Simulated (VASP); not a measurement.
The system is TiRe.

```xyz
2
Lattice="3.1180 0.0000 0.0000 0.0000 3.1180 0.0000 0.0000 0.0000 3.1180" Properties=species:S:1:pos:R:3 pbc="T T T"
Ti    1.5590    1.5590    1.5590
Re    0.0000    0.0000    0.0000
```

```yaml
Program: VASP 6.6.1
Task: relaxation of cell and atoms
Functional: PBEsol
Potentials_or_basis: VASP PAW PBE potentials, release 64 (Ti_sv, Re)
Cutoff: 600 eV
k_mesh: 6 × 6 × 6
Occupations: gaussian, width 0.1 eV
Spin: no spin polarisation
```

At the start: pressure -8.3 GPa; volume 15.16 Å³/atom.

How do energy, volume and symmetry change on relaxing?

Over 3 steps the energy falls by 14.2 meV/atom and the volume is 14.64 Å³/atom (-3.4 %); space group Pm-3m (No. 221, to 0.05 Å).

The path:
| step | energy change (eV) | largest force (eV/Å) | pressure (GPa) | volume (Å³) |
| --- | --- | --- | --- | --- |
| 1 | 0.0000 | 0.0000 | -8.29 | 30.31 |
| 2 | 0.1294 | 0.0000 | 24.09 | 27.00 |
| 3 | -0.0284 | 0.0000 | -0.26 | 29.28 |

Final structure:
```cif
data_structure
_symmetry_space_group_name_H-M 'P 1'
_symmetry_Int_Tables_number 1
_cell_length_a 3.0823
_cell_length_b 3.0823
_cell_length_c 3.0823
_cell_angle_alpha 90.000
_cell_angle_beta 90.000
_cell_angle_gamma 90.000
_cell_volume 29.28
loop_
_atom_site_label
_atom_site_type_symbol
_atom_site_fract_x
_atom_site_fract_y
_atom_site_fract_z
_atom_site_occupancy
Ti1 Ti 0.50000 0.50000 0.50000 1
Re1 Re 0.00000 0.00000 0.00000 1
```

Caveat: the PAW data sets were made with another functional, which shifts forces and pressure a little.

Time and hardware: the PBEsol cell relaxation behind this (2 atoms in its input) took 49 s of wall time on one MPI rank of AMD EPYC 7R13 (Zen 3). Launch command: `mpirun -np 1 vasp_std > vasp.out`. The host was shared with other jobs, which can slow a run.
